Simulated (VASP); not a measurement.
# HfBeSi (P6_3/mmc) in VASP: settings compared

The runs below take HfBeSi through single point, with PBEsol, BLYP, r2SCAN.

Everything below comes from runs of VASP 6.6.1. Logs are shortened: lines on timing, memory, paths and dates and some standing lists are left out, and cuts for length are marked.

## 1. The cell of the first run

It takes space group P6_3/mmc (No. 194, hexagonal). The conventional cell has a = 3.693 Å, b = 3.693 Å, c = 7.105 Å, α = 90.00°, β = 90.00°, γ = 120.00°. Hf (site symmetry -3m) has 6 Be at 2.78 Å and 6 Si at 2.78 Å and 8 Hf at 3.55 to 3.69 Å within 3.7 Å. Be (site symmetry -6m2) has 3 Si at 2.13 Å and 6 Hf at 2.78 Å within 2.8 Å. Si (site symmetry -6m2) has 3 Be at 2.13 Å and 6 Hf at 2.78 Å within 2.8 Å.

## 2. Single point, PBEsol

File INCAR:

```
PREC = Accurate
ENCUT = 600
EDIFF = 1E-6
ISMEAR = -1
SIGMA = 0.01
LREAL = False
LASPH = True
NELM = 120
ALGO = Normal
ISIF = 2
LWAVE = False
LCHARG = True
GGA = PS
LELF = True
LVHAR = True
NBANDS = 25
GGA_COMPAT = False
```

File KPOINTS:

```
Automatic mesh
0
Gamma
  9 9 4
```

File POSCAR:

```
HfBeSi
1.0
    3.6933730000      0.0000000000      0.0000000000
   -1.8466865000      3.1985548437      0.0000000000
    0.0000000000      0.0000000000      7.1053460000
Hf Be Si
2 2 2
Direct
    0.0000000000      0.0000000000      0.0000000000
    0.0000000000      0.0000000000      0.5000000000
    0.3333333333      0.6666666667      0.2500000000
    0.6666666667      0.3333333333      0.7500000000
    0.3333333333      0.6666666667      0.7500000000
    0.6666666667      0.3333333333      0.2500000000
```

Potentials or basis: VASP PAW PBE potentials, release 64 (Hf_pv, Be, Si).

Run with:

```bash
$ cat potpaw_PBE.64/Hf_pv/POTCAR potpaw_PBE.64/Be/POTCAR potpaw_PBE.64/Si/POTCAR > POTCAR
$ mpirun -np 1 vasp_std > vasp.out
```

OUTCAR:

```text
PREC = Accurate
   ENCUT = 600
   EDIFF = 1E-6
   ISMEAR = -1
   LREAL = False
   LASPH = True
   NELM = 120
   ISIF = 2
   GGA = PS

 ion  position               nearest neighbor table
   1  0.000  0.000  0.000-   3 2.78   4 2.78   5 2.78   6 2.78   4 2.78   6 2.78   3 2.78   5 2.78
                             4 2.78   6 2.78   3 2.78   5 2.78   2 3.55   2 3.55
   2  0.000  0.000  0.500-   3 2.78   4 2.78   5 2.78   6 2.78   4 2.78   6 2.78   3 2.78   5 2.78
                             4 2.78   6 2.78   3 2.78   5 2.78   1 3.55   1 3.55
   3  0.333  0.667  0.250-   6 2.13   6 2.13   6 2.13   1 2.78   2 2.78   2 2.78   1 2.78   2 2.78
                             1 2.78
   4  0.667  0.333  0.750-   5 2.13   5 2.13   5 2.13   1 2.78   2 2.78   1 2.78   2 2.78   1 2.78
                             2 2.78
   5  0.333  0.667  0.750-   4 2.13   4 2.13   4 2.13   1 2.78   2 2.78   2 2.78   1 2.78   2 2.78
                             1 2.78
   6  0.667  0.333  0.250-   3 2.13   3 2.13   3 2.13   1 2.78   2 2.78   1 2.78   2 2.78   1 2.78
                             2 2.78

  LATTYP: Found a hexagonal cell.
 ALAT       =     3.6933730000
 C/A-ratio  =     1.9238094826

  Lattice vectors:

 A1 = (   3.6933730000,   0.0000000000,   0.0000000000)
 A2 = (  -1.8466865000,   3.1985548437,   0.0000000000)
 A3 = (   0.0000000000,   0.0000000000,   7.1053460000)

Analysis of symmetry for initial positions (statically):
=====================================================================
 Subroutine PRICEL returns:
 Original cell was already a primitive cell.

 Routine SETGRP: Setting up the symmetry group for a
 hexagonal supercell.

 Subroutine GETGRP returns: Found 24 space group operations
 (whereof 12 operations were pure point group operations)
 out of a pool of 24 trial point group operations.

The static configuration has the point symmetry D_3d.
 The point group associated with its full space group is D_6h.

Analysis of symmetry for dynamics (positions and initial velocities):
=====================================================================
 Subroutine PRICEL returns:
 Original cell was already a primitive cell.

 Routine SETGRP: Setting up the symmetry group for a
 hexagonal supercell.

 Subroutine GETGRP returns: Found 24 space group operations
 (whereof 12 operations were pure point group operations)
 out of a pool of 24 trial point group operations.

The dynamic configuration has the point symmetry D_3d.
 The point group associated with its full space group is D_6h.

 Subroutine INISYM returns: Found 24 space group operations
 (whereof 12 operations are pure point group operations),
 and found     1 'primitive' translations

----------------------------------------------------------------------------------------

                                     Primitive cell

  volume of cell :      83.9387

  direct lattice vectors                    reciprocal lattice vectors
     3.693373000  0.000000000  0.000000000     0.270755215  0.156320596  0.000000000
    -1.846686500  3.198554844  0.000000000     0.000000000  0.312641192  0.000000000
     0.000000000  0.000000000  7.105346000     0.000000000  0.000000000  0.140739100

  length of vectors
     3.693373000  3.693373000  7.105346000     0.312641192  0.312641192  0.140739100

  position of ions in fractional coordinates (direct lattice)
     0.000000000  0.000000000  0.000000000
     0.000000000  0.000000000  0.500000000
     0.333333333  0.666666667  0.250000000
     0.666666667  0.333333333  0.750000000
     0.333333333  0.666666667  0.750000000
     0.666666667  0.333333333  0.250000000

  ion indices of the primitive-cell ions
   primitive index   ion index
                 1           1
                 2           2
                 3           3
                 4           4
                 5           5
                 6           6

----------------------------------------------------------------------------------------

 KPOINTS: Automatic mesh

Automatic generation of k-mesh.
 Grid dimensions read from file:
 generate k-points for:    9    9    4

 Generating k-lattice:

  Cartesian coordinates                     Fractional coordinates (reciprocal lattice)
     0.030083913  0.017368955  0.000000000     0.111111111 -0.000000000  0.000000000
     0.000000000  0.034737910  0.000000000     0.000000000  0.111111111  0.000000000
     0.000000000  0.000000000  0.035184775     0.000000000  0.000000000  0.250000000

  Length of vectors
     0.034737910  0.034737910  0.035184775

  Shift w.r.t. Gamma in fractional coordinates (k-lattice)
     0.000000000  0.000000000  0.000000000

 Subroutine IBZKPT returns following result:
 ===========================================

 Found     36 irreducible k-points:

 Following reciprocal coordinates:
            Coordinates               Weight
  0.000000  0.000000  0.000000      1.000000
  0.111111  0.000000  0.000000      6.000000
  0.222222 -0.000000  0.000000      6.000000
  0.333333  0.000000  0.000000      6.000000
  0.444444 -0.000000  0.000000      6.000000
  0.111111  0.111111  0.000000      6.000000
[... 16 lines left out ...]
  0.333333  0.222222  0.250000     24.000000
  0.333333  0.333333  0.250000      4.000000
 [... further k-points ...]
   k-points           NKPTS =     36   k-points in BZ     NKDIM =     36   number of bands    NBANDS=     25
   number of dos      NEDOS =    301   number of ions     NIONS =      6
   total plane-waves  NPLWV =  54000
   dimension x,y,z NGX =    30 NGY =   30 NGZ =   60
   dimension x,y,z NGXF=    60 NGYF=   60 NGZF=  120
   ions per type =               2   2   2
   NGX,Y,Z   is equivalent  to a cutoff of  13.50, 13.50, 14.04 a.u.
   NGXF,Y,Z  is equivalent  to a cutoff of  27.01, 27.01, 28.08 a.u.
 SYSTEM =  unknown system
   PREC   = accura    normal or accurate (medium, high low for compatibility)
   ISTART =      0    job   : 0-new  1-cont  2-samecut
   ICHARG =      2    charge: 1-file 2-atom 10-const
   ISPIN  =      1    spin polarized calculation?
   LNONCOLLINEAR =      F non collinear calculations
   LSORBIT =      F    spin-orbit coupling
   LASPH  =      T    aspherical Exc in radial PAW
   ENCUT  =  600.0 eV  44.10 Ry    6.64 a.u.   7.38  7.38 14.19*2*pi/ulx,y,z
   NELM   =    120;   NELMIN=  2; NELMDL= -5     # of ELM steps
   EDIFF  = 0.1E-05   stopping-criterion for ELM
   LREAL  =      F    real-space projection
[... 7 lines left out ...]
   TEBEG  =    0.0;   TEEND  =   0.0 temperature during run
   PSTRESS=    0.0 pullay stress
   NELECT =      32.0000    total number of electrons
   NUPDOWN=      -1.0000    fix difference up-down
   EMIN   =  10.00;   EMAX   =-10.00  energy-range for DOS
   EFERMI =   0.00;   METHOD = LEGACY
   ISMEAR =    -1;   SIGMA  =   0.01  broadening in eV -4-tet -1-fermi 0-gaus
   EFERMI_NEDOS =   21; number of points for ismear=-14 and -15
   IALGO  =     38    algorithm
   IMIX   =      4    mixing-type and parameters
     AMIX     =   0.40;   BMIX     =  1.00
     AMIX_MAG =   1.60;   BMIX_MAG =  1.00
  volume/ion in A,a.u.               =      13.99        94.41
  Fermi-wavevector in a.u.,A,eV,Ry     =   1.187055  2.243208 19.171956  1.409099
  Thomas-Fermi vector in A             =   2.323214
   LORBIT       =      0    0 simple, 1 ext, 2 COOP (PROOUT), +10 PAW based schemes
   GGA     = PS    functional components
   LHFCALC =     F    Hartree Fock is set to
   AEXX    =    0.0000 exact exchange contribution
   IVDW    =     0    specifies the selected vdW correction
   LEPSILON=     F    determine dielectric tensor
   LRPA    =     F    only Hartree local field effects (RPA)
 non-spin polarized calculation
  energy-cutoff  :      600.00
  volume of cell :       83.94
 maximum number of plane-waves:      2844
 NGX is ok and might be reduce to    30
   NGX = 15   NGY = 15   NGZ = 29

 number of electron      31.9999998 magnetization

 Free energy of the ion-electron system (eV)
  ---------------------------------------------------
  ext. energy  EPLUGINS =         0.00000000
  ---------------------------------------------------
  free energy    TOTEN  =       -44.67898015 eV

  energy without entropy =      -44.67874913  energy(sigma->0) =      -44.67886464

 E-fermi :   7.2447     XC(G=0): -11.4406

 val. band max:        7.2274509733   @ k =   0.1111   0.0000   0.0000
 cond. band min:       7.2969124548   @ k =   0.3333   0.2222   0.0000
 fundamental gap:      0.0694614815
 Fermi energy:         7.2446501217

 k-point     1 :       0.0000    0.0000    0.0000
  band No.  band energies     occupation
      1     -23.5909      2.00000
      2     -23.4181      2.00000
      3     -23.3641      2.00000
      4     -23.3641      2.00000
      5     -23.3478      2.00000
      6     -23.3478      2.00000
[... 17 lines left out ...]
     24      10.7596      0.00000
     25      10.9131      0.00000

 k-point     2 :       0.1111    0.0000    0.0000
  band No.  band energies     occupation
      1     -23.5872      2.00000
      2     -23.4157      2.00000
      3     -23.3825      2.00000
      4     -23.3685      2.00000
      5     -23.3651      2.00000
      6     -23.3520      2.00000
[... 17 lines left out ...]
     24      10.9757      0.00000
     25      11.4480      0.00000

 k-point     3 :       0.2222   -0.0000    0.0000
  band No.  band energies     occupation
      1     -23.5776      2.00000
      2     -23.4286      2.00000
      3     -23.4095      2.00000
      4     -23.4086      2.00000
      5     -23.3795      2.00000
      6     -23.3624      2.00000
[... 552 lines left out ...]
 k-point    23 :       0.3333    0.2222    0.2500
  band No.  band energies     occupation
      1     -23.5333      2.00000
      2     -23.4915      2.00000
      3     -23.4748      2.00000
      4     -23.4351      2.00000
      5     -23.4208      2.00000
      6     -23.4196      2.00000
[... 17 lines left out ...]
     24      12.2264      0.00000
     25      12.6209      0.00000

 k-point    24 :       0.3333    0.3333    0.2500
  band No.  band energies     occupation
      1     -23.5315      2.00000
      2     -23.4690      2.00000
      3     -23.4690      2.00000
      4     -23.4531      2.00000
      5     -23.4531      2.00000
      6     -23.4183      2.00000
[... 17 lines left out ...]
     24      12.6138      0.00000
     25      12.6138      0.00000

 [... further k-points ...]

------------------------ aborting loop because EDIFF is reached ----------------------------------------

  FORCE on cell =-STRESS in cart. coord.  units (eV):
  Direction    XX          YY          ZZ          XY          YZ          ZX
  --------------------------------------------------------------------------------------
  -------------------------------------------------------------------------------------
  Total       -0.7080618     -0.7080618     -1.5062066     -0.0000000      0.0000000      0.0000000
  in kB      -13.5151082    -13.5151082    -28.7496741     -0.0000000      0.0000000      0.0000000
  external PRESSURE =     -18.5932968 kB  Pullay stress =       0.0000000 kB

 VOLUME and BASIS-vectors are now :
 -----------------------------------------------------------------------------
  energy-cutoff  :      600.00
  volume of cell :       83.94
      direct lattice vectors                 reciprocal lattice vectors
     3.693373000  0.000000000  0.000000000     0.270755215  0.156320596  0.000000000
    -1.846686500  3.198554844  0.000000000     0.000000000  0.312641192  0.000000000
     0.000000000  0.000000000  7.105346000     0.000000000  0.000000000  0.140739100

 POSITION                                       TOTAL-FORCE (eV/Angst)
 -----------------------------------------------------------------------------------
      0.00000      0.00000      0.00000         0.000000      0.000000     -0.000000
      0.00000      0.00000      3.55267         0.000000      0.000000     -0.000000
     -0.00000      2.13237      1.77634         0.000000      0.000000     -0.000000
      1.84669      1.06618      5.32901        -0.000000     -0.000000      0.000000
     -0.00000      2.13237      5.32901        -0.000000      0.000000     -0.000000
      1.84669      1.06618      1.77634        -0.000000      0.000000      0.000000
 -----------------------------------------------------------------------------------
    total drift:                                0.000000     -0.000000      0.000000

  FREE ENERGIE OF THE ION-ELECTRON SYSTEM (eV)
  ---------------------------------------------------
  free  energy   TOTEN  =       -44.6789801515 eV

  energy  without entropy=      -44.6787491292  energy(sigma->0) =      -44.67886464
```

Wall time 2 min (1 thread of Intel Xeon Platinum 8488C (Sapphire Rapids), shared host); peak memory 0.27 GiB.

What came out:

```
Free energy            : -44.6790 eV
Pressure               : -1.9 GPa
Band gap on the k mesh : zero (bands 16 and 17 overlap by 0.28 eV)
```

Stress tensor (GPa, compression positive):
```
-1.35  0.00  0.00
 0.00 -1.35  0.00
 0.00  0.00 -2.87
```

Caveat: the PAW data sets were made with another functional, which shifts forces and pressure a little; spin-orbit coupling is left out, which moves the levels of the heavy elements.

## 3. Single point, BLYP

File INCAR:

```
AGGAC = 1.0
AGGAX = 1.0
ALDAC = 0.0
ALDAX = 1.0
ALGO = Normal
EDIFF = 1E-6
ENCUT = 600
GGA = B5
GGA_COMPAT = False
ISIF = 2
ISMEAR = -1
LASPH = True
LCHARG = True
LELF = True
LREAL = False
LVHAR = True
LWAVE = False
NBANDS = 25
NELM = 120
PREC = Accurate
SIGMA = 0.01
```

File KPOINTS:

```
k-points
0
Gamma
  9 9 4
```

POSCAR is that of step 2.

Potentials or basis: VASP PAW PBE potentials, release 64 (Hf_pv, Be, Si).

Run with:

```bash
$ cat potpaw_PBE.64/Hf_pv/POTCAR potpaw_PBE.64/Be/POTCAR potpaw_PBE.64/Si/POTCAR > POTCAR
$ mpirun -np 1 vasp_std > vasp.out
```

It took 2.4 min on 1 thread of Intel Xeon Platinum 8488C (Sapphire Rapids), shared host; peak memory 0.27 GiB.

Results (log left out):

| Property | Result |
| --- | --- |
| Free energy | -35.9776 eV |
| Pressure | 6.4 GPa |
| Band gap on the k mesh | zero (bands 16 and 17 overlap by 0.40 eV) |

Stress tensor (GPa, compression positive):
```
5.65 0.00 0.00
0.00 5.65 0.00
0.00 0.00 7.76
```

Levels at points of the mesh, in eV from the Fermi level:
```
           k point  band 12  band 13  band 14  band 15  band 16  band 17  band 18  band 19  band 20  band 21
(0.00, 0.00, 0.00)    -1.85    -0.84    -0.84    -0.72    -0.29    -0.29     0.33     0.33     2.54     2.54
(0.00, 0.00, 0.50)    -1.90    -1.90    -1.90     0.11     0.11     0.11     0.11     1.13     1.13     2.93
```

Caveat: the cell stands under pressure; the PAW data sets were made with another functional, which shifts forces and pressure a little; spin-orbit coupling is left out, which moves the levels of the heavy elements.

## 4. Single point, r2SCAN

POSCAR is that of step 3.

File INCAR.step1:

```
PREC = Accurate
ENCUT = 660
ISMEAR = -1
SIGMA = 0.01
LREAL = False
LASPH = True
NELM = 120
NBANDS = 25
GGA = PE
ALGO = Normal
EDIFF = 1E-5
LWAVE = True
LCHARG = False
GGA_COMPAT = False
```

File INCAR.step2:

```
PREC = Accurate
ENCUT = 660
EDIFF = 1E-6
ISMEAR = -1
SIGMA = 0.01
LREAL = False
LASPH = True
NELM = 120
ALGO = Normal
ISIF = 2
LWAVE = False
LCHARG = False
METAGGA = R2SCAN
LMIXTAU = True
NBANDS = 25
ISTART = 1
GGA_COMPAT = False
```

File KPOINTS:

```
Automatic mesh
0
Gamma
  9 9 4
```

Run with:

```bash
$ cat potpaw_PBE.64/Hf_pv/POTCAR potpaw_PBE.64/Be/POTCAR potpaw_PBE.64/Si/POTCAR > POTCAR
$ cp INCAR.step1 INCAR
$ mpirun -np 1 vasp_std > vasp.out
$ cp INCAR.step2 INCAR
$ mpirun -np 1 vasp_std > vasp.out
```

Run time: 5.2 min. Hardware: 1 thread of Intel Xeon Platinum 8488C (Sapphire Rapids), shared host; peak memory 0.32 GiB.

Results (log left out):

* Free energy: -120.6124 eV
* Pressure: -0.1 GPa
* Band gap on the k mesh: zero (bands 16 and 17 overlap by 0.33 eV)

Stress tensor (GPa, compression positive):
```
 0.04  0.00  0.00
 0.00  0.04  0.00
 0.00  0.00 -0.46
```

Levels at points of the mesh, in eV from the Fermi level:
```
           k point  band 13  band 14  band 15  band 16  band 17  band 18  band 19  band 20
(0.00, 0.00, 0.00)    -0.91    -0.91    -0.90    -0.24    -0.24     0.41     0.41     2.79
(0.00, 0.00, 0.50)    -1.96    -1.96     0.08     0.08     0.08     0.08     1.23     1.23
```

Caveat: the PAW data sets were made with another functional, which shifts forces and pressure a little; spin-orbit coupling is left out, which moves the levels of the heavy elements.

## 5. Overview

| level | cutoff (eV) | gap on the mesh (eV) | pressure (GPa) |
| --- | --- | --- | --- |
| PBEsol | 600 | none | -1.9 |
| BLYP | 600 | none | 6.4 |
| r2SCAN | 660 | none | -0.1 |

Alike in all rows: task single point; potentials or basis VASP PAW PBE potentials, release 64 (Hf_pv, Be, Si); no spin polarisation; cell as given; k mesh 9 × 9 × 4; smearing fermi-dirac 0.01 eV.

The pressure there spans -1.9 GPa (PBEsol) to 6.4 GPa (BLYP); a positive pressure means that this level wants a larger cell, a negative one a smaller.

Caveats: the PAW data sets were made with another functional, which shifts forces and pressure a little; spin-orbit coupling is left out, which moves the levels of the heavy elements; the cell stands under pressure (at least some runs).

Total energies depend on the potentials used, so only differences within one code and one set of settings carry meaning.
